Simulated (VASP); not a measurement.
# CsLiMoO4 (F-43m) in VASP: dielectric tensor with PBEsol

Aim: the dielectric tensor of CsLiMoO4 with PBEsol.

Everything below comes from runs of VASP 6.6.1. Logs are shortened: lines on timing, memory, paths and dates and some standing lists are left out, and cuts for length are marked.

**1. The cell of the first run**

Symmetry: F-43m, No. 216, cubic system. The conventional cell has a = 8.404 Å, b = 8.404 Å, c = 8.404 Å, α = 90.00°, β = 90.00°, γ = 90.00°. Cs (site symmetry -43m) has 12 O at 3.49 Å and 4 Li at 3.64 Å and 6 Mo at 4.20 Å within 4.6 Å. Within 2.5 Å of Li (site symmetry -43m) lie 4 O at 1.87 Å. Within 2.3 Å of Mo (site symmetry -43m) lie 4 O at 1.76 Å. Within 2.3 Å of O (site symmetry 3m) lie 1 Mo at 1.76 Å and 1 Li at 1.87 Å.

**2. Dielectric tensor, PBEsol**

INCAR

```
SYSTEM = CsLiMoO4
ALGO = Normal
EDIFF = 1E-8
ENCUT = 520
GGA = PS
ISIF = 2
ISMEAR = 0
LASPH = .TRUE.
LCHARG = .FALSE.
LEPSILON = .TRUE.
LREAL = .FALSE.
LWAVE = .FALSE.
NELM = 80
PREC = Accurate
SIGMA = 0.01
```

KPOINTS

```
k-points
0
G
  4 4 4
  0 0 0
```

POSCAR

```
CsLiMoO4
1.0
    0.0000000000      4.2017933228      4.2017933228
    4.2017933228      0.0000000000      4.2017933228
    4.2017933228      4.2017933228      0.0000000000
Cs Li Mo O
1 1 1 4
Direct
    0.7500000000      0.7500000000      0.7500000000
    0.5000000000      0.5000000000      0.5000000000
    0.2500000000      0.2500000000      0.2500000000
    0.8863804266      0.3712065245      0.3712065245
    0.3712065245      0.3712065245      0.8863804266
    0.3712065245      0.8863804266      0.3712065245
    0.3712065245      0.3712065245      0.3712065245
```

Potentials or basis: VASP PAW PBE potentials, release 64 (Cs_sv, Li_sv, Mo_sv, O).

Run with:

```console
> cat potpaw_PBE.64/Cs_sv/POTCAR potpaw_PBE.64/Li_sv/POTCAR potpaw_PBE.64/Mo_sv/POTCAR potpaw_PBE.64/O/POTCAR > POTCAR
> mpirun -np 1 vasp_std > vasp.out
```

OUTCAR:

```text
SYSTEM = CsLiMoO4
   EDIFF = 1E-8
   ENCUT = 520
   GGA = PS
   ISIF = 2
   ISMEAR = 0
   LASPH = .TRUE.
   LEPSILON = .TRUE.
   LREAL = .FALSE.
   NELM = 80
   PREC = Accurate

 ion  position               nearest neighbor table
   1  0.750  0.750  0.750-
   2  0.500  0.500  0.500-   7 1.87   5 1.87   6 1.87   4 1.87
   3  0.250  0.250  0.250-   4 1.76   5 1.76   6 1.76   7 1.76
   4  0.886  0.371  0.371-   3 1.76   2 1.87
   5  0.371  0.371  0.886-   3 1.76   2 1.87
   6  0.371  0.886  0.371-   3 1.76   2 1.87
   7  0.371  0.371  0.371-   3 1.76   2 1.87

  LATTYP: Found a face centered cubic cell.
 ALAT       =     8.4035866456

  Lattice vectors:

 A1 = (   0.0000000000,   4.2017933228,   4.2017933228)
 A2 = (   4.2017933228,   0.0000000000,   4.2017933228)
 A3 = (   4.2017933228,   4.2017933228,   0.0000000000)

Analysis of symmetry for initial positions (statically):
=====================================================================
 Subroutine PRICEL returns:
 Original cell was already a primitive cell.

 Routine SETGRP: Setting up the symmetry group for a
 face centered cubic supercell.

 Subroutine GETGRP returns: Found 24 space group operations
 (whereof 24 operations were pure point group operations)
 out of a pool of 48 trial point group operations.

The static configuration has the point symmetry T_d .

Analysis of symmetry for dynamics (positions and initial velocities):
=====================================================================
 Subroutine PRICEL returns:
 Original cell was already a primitive cell.

 Routine SETGRP: Setting up the symmetry group for a
 face centered cubic supercell.

 Subroutine GETGRP returns: Found 24 space group operations
 (whereof 24 operations were pure point group operations)
 out of a pool of 48 trial point group operations.

The dynamic configuration has the point symmetry T_d .

 Subroutine INISYM returns: Found 24 space group operations
 (whereof 24 operations are pure point group operations),
 and found     1 'primitive' translations

----------------------------------------------------------------------------------------

                                     Primitive cell

  volume of cell :     148.3659

  direct lattice vectors                    reciprocal lattice vectors
     0.000000000  4.201793323  4.201793323    -0.118996810  0.118996810  0.118996810
     4.201793323  0.000000000  4.201793323     0.118996810 -0.118996810  0.118996810
     4.201793323  4.201793323  0.000000000     0.118996810  0.118996810 -0.118996810

  length of vectors
     5.942233103  5.942233103  5.942233103     0.206108520  0.206108520  0.206108520

  position of ions in fractional coordinates (direct lattice)
     0.750000000  0.750000000  0.750000000
     0.500000000  0.500000000  0.500000000
     0.250000000  0.250000000  0.250000000
     0.886380427  0.371206525  0.371206525
     0.371206525  0.371206525  0.886380427
     0.371206525  0.886380427  0.371206525
     0.371206525  0.371206525  0.371206525

  ion indices of the primitive-cell ions
   primitive index   ion index
                 1           1
                 2           2
                 3           3
                 4           4
                 5           5
                 6           6
                 7           7

----------------------------------------------------------------------------------------

 KPOINTS: k-points

Automatic generation of k-mesh.
 Grid dimensions read from file:
 generate k-points for:    4    4    4

 Generating k-lattice:

  Cartesian coordinates                     Fractional coordinates (reciprocal lattice)
    -0.029749202  0.029749202  0.029749202     0.250000000  0.000000000  0.000000000
     0.029749202 -0.029749202  0.029749202     0.000000000  0.250000000  0.000000000
     0.029749202  0.029749202 -0.029749202     0.000000000  0.000000000  0.250000000

  Length of vectors
     0.051527130  0.051527130  0.051527130

  Shift w.r.t. Gamma in fractional coordinates (k-lattice)
     0.000000000  0.000000000  0.000000000

 Subroutine IBZKPT returns following result:
 ===========================================

 Found      8 irreducible k-points:

 Following reciprocal coordinates:
            Coordinates               Weight
  0.000000  0.000000  0.000000      1.000000
  0.250000  0.000000  0.000000      8.000000
  0.500000  0.000000  0.000000      4.000000
[... 33 lines left out ...]
   PSTRESS=    0.0 pullay stress
   NELECT =      50.0000    total number of electrons
   NUPDOWN=      -1.0000    fix difference up-down
   EMIN   =  10.00;   EMAX   =-10.00  energy-range for DOS
   EFERMI =   0.00;   METHOD = LEGACY
   ISMEAR =     0;   SIGMA  =   0.01  broadening in eV -4-tet -1-fermi 0-gaus
   EFERMI_NEDOS =   21; number of points for ismear=-14 and -15
   IALGO  =     38    algorithm
   IMIX   =      4    mixing-type and parameters
     AMIX     =   0.40;   BMIX     =  1.00
     AMIX_MAG =   1.60;   BMIX_MAG =  1.00
  volume/ion in A,a.u.               =      21.20       143.03
  Fermi-wavevector in a.u.,A,eV,Ry     =   1.139253  2.152876 17.658963  1.297897
  Thomas-Fermi vector in A             =   2.275957
   LORBIT       =      0    0 simple, 1 ext, 2 COOP (PROOUT), +10 PAW based schemes
   GGA     = PS    functional components
   LHFCALC =     F    Hartree Fock is set to
   AEXX    =    0.0000 exact exchange contribution
   IVDW    =     0    specifies the selected vdW correction
   LEPSILON=     T    determine dielectric tensor
   LRPA    =     F    only Hartree local field effects (RPA)
 non-spin polarized calculation
 Gauss-broadening in eV      SIGMA  =   0.01
  energy-cutoff  :      520.00
  volume of cell :      148.37
 maximum number of plane-waves:      4015
 NGX is ok and might be reduce to    48
   NGX = 23   NGY = 23   NGZ = 23

--------------------------------------- Ionic step        1  -------------------------------------------

 number of electron      49.9999998 magnetization

 E-fermi :  -0.8628     XC(G=0):  -7.9478

 val. band max:       -0.9902253965   @ k =   0.5000   0.0000   0.0000
 cond. band min:       3.4710703898   @ k =   0.5000   0.5000   0.0000
 fundamental gap:      4.4612957863
 Fermi energy:        -0.8627955969

 k-point     1 :       0.0000    0.0000    0.0000
  band No.  band energies     occupation
      1     -61.0993      2.00000
      2     -41.7918      2.00000
      3     -35.5086      2.00000
      4     -35.5086      2.00000
      5     -35.5086      2.00000
      6     -20.1490      2.00000
[... 253 lines left out ...]
     29       5.5018      0.00000
     30       5.5446      0.00000

  FORCE on cell =-STRESS in cart. coord.  units (eV):
  Direction    XX          YY          ZZ          XY          YZ          ZX
  --------------------------------------------------------------------------------------
  -------------------------------------------------------------------------------------
  Total        0.2116751      0.2116751      0.2116751     -0.0000000      0.0000000     -0.0000000
  in kB        2.2858428      2.2858428      2.2858428     -0.0000000      0.0000000     -0.0000000
  external PRESSURE =       2.2858428 kB  Pullay stress =       0.0000000 kB

 VOLUME and BASIS-vectors are now :
 -----------------------------------------------------------------------------
  energy-cutoff  :      520.00
  volume of cell :      148.37
      direct lattice vectors                 reciprocal lattice vectors
     0.000000000  4.201793323  4.201793323    -0.118996810  0.118996810  0.118996810
     4.201793323  0.000000000  4.201793323     0.118996810 -0.118996810  0.118996810
     4.201793323  4.201793323  0.000000000     0.118996810  0.118996810 -0.118996810

 POSITION                                       TOTAL-FORCE (eV/Angst)
 -----------------------------------------------------------------------------------
      6.30269      6.30269      6.30269        -0.000000      0.000000      0.000000
      4.20179      4.20179      4.20179         0.000000      0.000000      0.000000
      2.10090      2.10090      2.10090        -0.000000      0.000000      0.000000
      3.11947      5.28412      5.28412         0.042456     -0.042456     -0.042456
      5.28412      5.28412      3.11947        -0.042456     -0.042456      0.042456
      5.28412      3.11947      5.28412        -0.042456      0.042456     -0.042456
      3.11947      3.11947      3.11947         0.042456      0.042456      0.042456
 -----------------------------------------------------------------------------------
    total drift:                               -0.000001     -0.000001     -0.000001

  FREE ENERGIE OF THE ION-ELECTRON SYSTEM (eV)
  ---------------------------------------------------
  free  energy   TOTEN  =       -50.7995675892 eV

  energy  without entropy=      -50.7995675892  energy(sigma->0) =      -50.79956759

 HEAD OF MICROSCOPIC STATIC DIELECTRIC TENSOR (INDEPENDENT PARTICLE, excluding Hartree and local field effects)
 ------------------------------------------------------
           3.287261     0.000000     0.000000
          -0.000000     3.287261     0.000000
           0.000000     0.000000     3.287261
 ------------------------------------------------------

 Free energy of the ion-electron system (eV)
  ---------------------------------------------------
  ---------------------------------------------------
  free energy    TOTEN  =        -0.70883953 eV

  energy without entropy =       -0.70883953

------------------------ aborting loop because EDIFF is reached ----------------------------------------

--------------------------------------- Ionic step        2  -------------------------------------------

------------------------ aborting loop because EDIFF is reached ----------------------------------------

--------------------------------------- Ionic step        3  -------------------------------------------

 Free energy of the ion-electron system (eV)
  ---------------------------------------------------
  ---------------------------------------------------
  free energy    TOTEN  =        -0.70887376 eV

  energy without entropy =       -0.70887376

------------------------ aborting loop because EDIFF is reached ----------------------------------------

 PIEZOELECTRIC TENSOR FIELD DIRECTION 3  (e Angst)
 -----------------------------------------------------------------------------
    -0.00156 -2.01447  0.00000           (  0.00000  0.10291  0.00000)
    -2.01447 -0.00156  0.00000           (  0.10291  0.00000  0.00000)
     0.00000  0.00000  0.00309           (  0.00000  0.00000  0.00000)

 PIEZOELECTRIC TENSOR FIELD DIRECTION 3  (C/m^2)
 -----------------------------------------------------------------------------
    -0.00017 -0.21754  0.00000
    -0.21754 -0.00017  0.00000
     0.00000  0.00000  0.00033

 MACROSCOPIC STATIC DIELECTRIC TENSOR (including local field effects in DFT)
 ------------------------------------------------------
           2.574448    -0.000000    -0.000000
          -0.000000     2.574448     0.000000
           0.000000    -0.000000     2.574448
 ------------------------------------------------------

 PIEZOELECTRIC TENSOR (including local field effects)  for field in x, y, z        (e  Angst)
          XX          YY          ZZ          XY          YZ          ZX
  --------------------------------------------------------------------------------
  x    -0.00000    -0.00000     0.00000     0.00000    -2.03447     0.00000
  y     0.00000    -0.00000     0.00000     0.00000     0.00000    -2.03447
  z     0.00000    -0.00000     0.00000    -2.03447     0.00000     0.00000

 PIEZOELECTRIC TENSOR (including local field effects)  for field in x, y, z        (C/m^2)
          XX          YY          ZZ          XY          YZ          ZX
  --------------------------------------------------------------------------------
  x    -0.00000    -0.00000     0.00000     0.00000    -0.21970     0.00000
  y     0.00000    -0.00000     0.00000     0.00000     0.00000    -0.21970
  z     0.00000    -0.00000     0.00000    -0.21970     0.00000     0.00000

 BORN EFFECTIVE CHARGES (including local field effects) (in |e|, cummulative output)
 ---------------------------------------------------------------------------------
 ion    1
    1     1.32236     0.00000     0.00000
    2     0.00000     1.32236     0.00000
    3     0.00000     0.00000     1.32236
 ion    2
    1     1.36129     0.00000    -0.00000
    2     0.00000     1.36129    -0.00000
    3    -0.00000     0.00000     1.36129
 ion    3
    1     3.22159     0.00000     0.00000
    2     0.00000     3.22159     0.00000
    3    -0.00000     0.00000     3.22159
 ion    4
    1    -1.47631     0.72244     0.72244
    2     0.72244    -1.47631    -0.72244
    3     0.72244    -0.72244    -1.47631
 ion    5
    1    -1.47631    -0.72244     0.72244
    2    -0.72244    -1.47631     0.72244
    3     0.72244     0.72244    -1.47631
 ion    6
    1    -1.47631     0.72244    -0.72244
    2     0.72244    -1.47631     0.72244
    3    -0.72244     0.72244    -1.47631
 ion    7
    1    -1.47631    -0.72244    -0.72244
    2    -0.72244    -1.47631    -0.72244
    3    -0.72244    -0.72244    -1.47631
```

Run time: 23 min. Hardware: 1 thread of Intel Xeon Platinum 8259CL at 2.50GHz (Skylake/Cascade Lake), shared host; peak memory 0.53 GiB.

What came out:

| Item | Value |
| --- | --- |
| Band gap on the k mesh | 4.46 eV (least direct gap 4.65 eV) |
| Electronic dielectric tensor (diagonal) | 2.57 |
| Born charges (mean of the diagonal) | Cs +1.32; Li +1.36; Mo +3.22; O -1.48 e |

Electronic dielectric tensor:
```
2.57 0.00 0.00
0.00 2.57 0.00
0.00 0.00 2.57
```

Born effective charge tensors (e):
atom 1, Cs
```
1.32 0.00 0.00
0.00 1.32 0.00
0.00 0.00 1.32
```
atom 2, Li
```
1.36 0.00 0.00
0.00 1.36 0.00
0.00 0.00 1.36
```
atom 3, Mo
```
3.22 0.00 0.00
0.00 3.22 0.00
0.00 0.00 3.22
```
atom 4, O
```
-1.48  0.72  0.72
 0.72 -1.48 -0.72
 0.72 -0.72 -1.48
```
atom 5, O
```
-1.48 -0.72  0.72
-0.72 -1.48  0.72
 0.72  0.72 -1.48
```
atom 6, O
```
-1.48  0.72 -0.72
 0.72 -1.48  0.72
-0.72  0.72 -1.48
```
atom 7, O
```
-1.48 -0.72 -0.72
-0.72 -1.48 -0.72
-0.72 -0.72 -1.48
```

Caveat: the cutoff is under 1.25 times the usual one of these potentials, so pressure, stress and relaxed cells hold a basis-set (Pulay) error; the PAW data sets were made with another functional, which shifts forces and pressure a little; spin-orbit coupling is left out, which moves the levels of the heavy elements. A k mesh can miss the band edges.
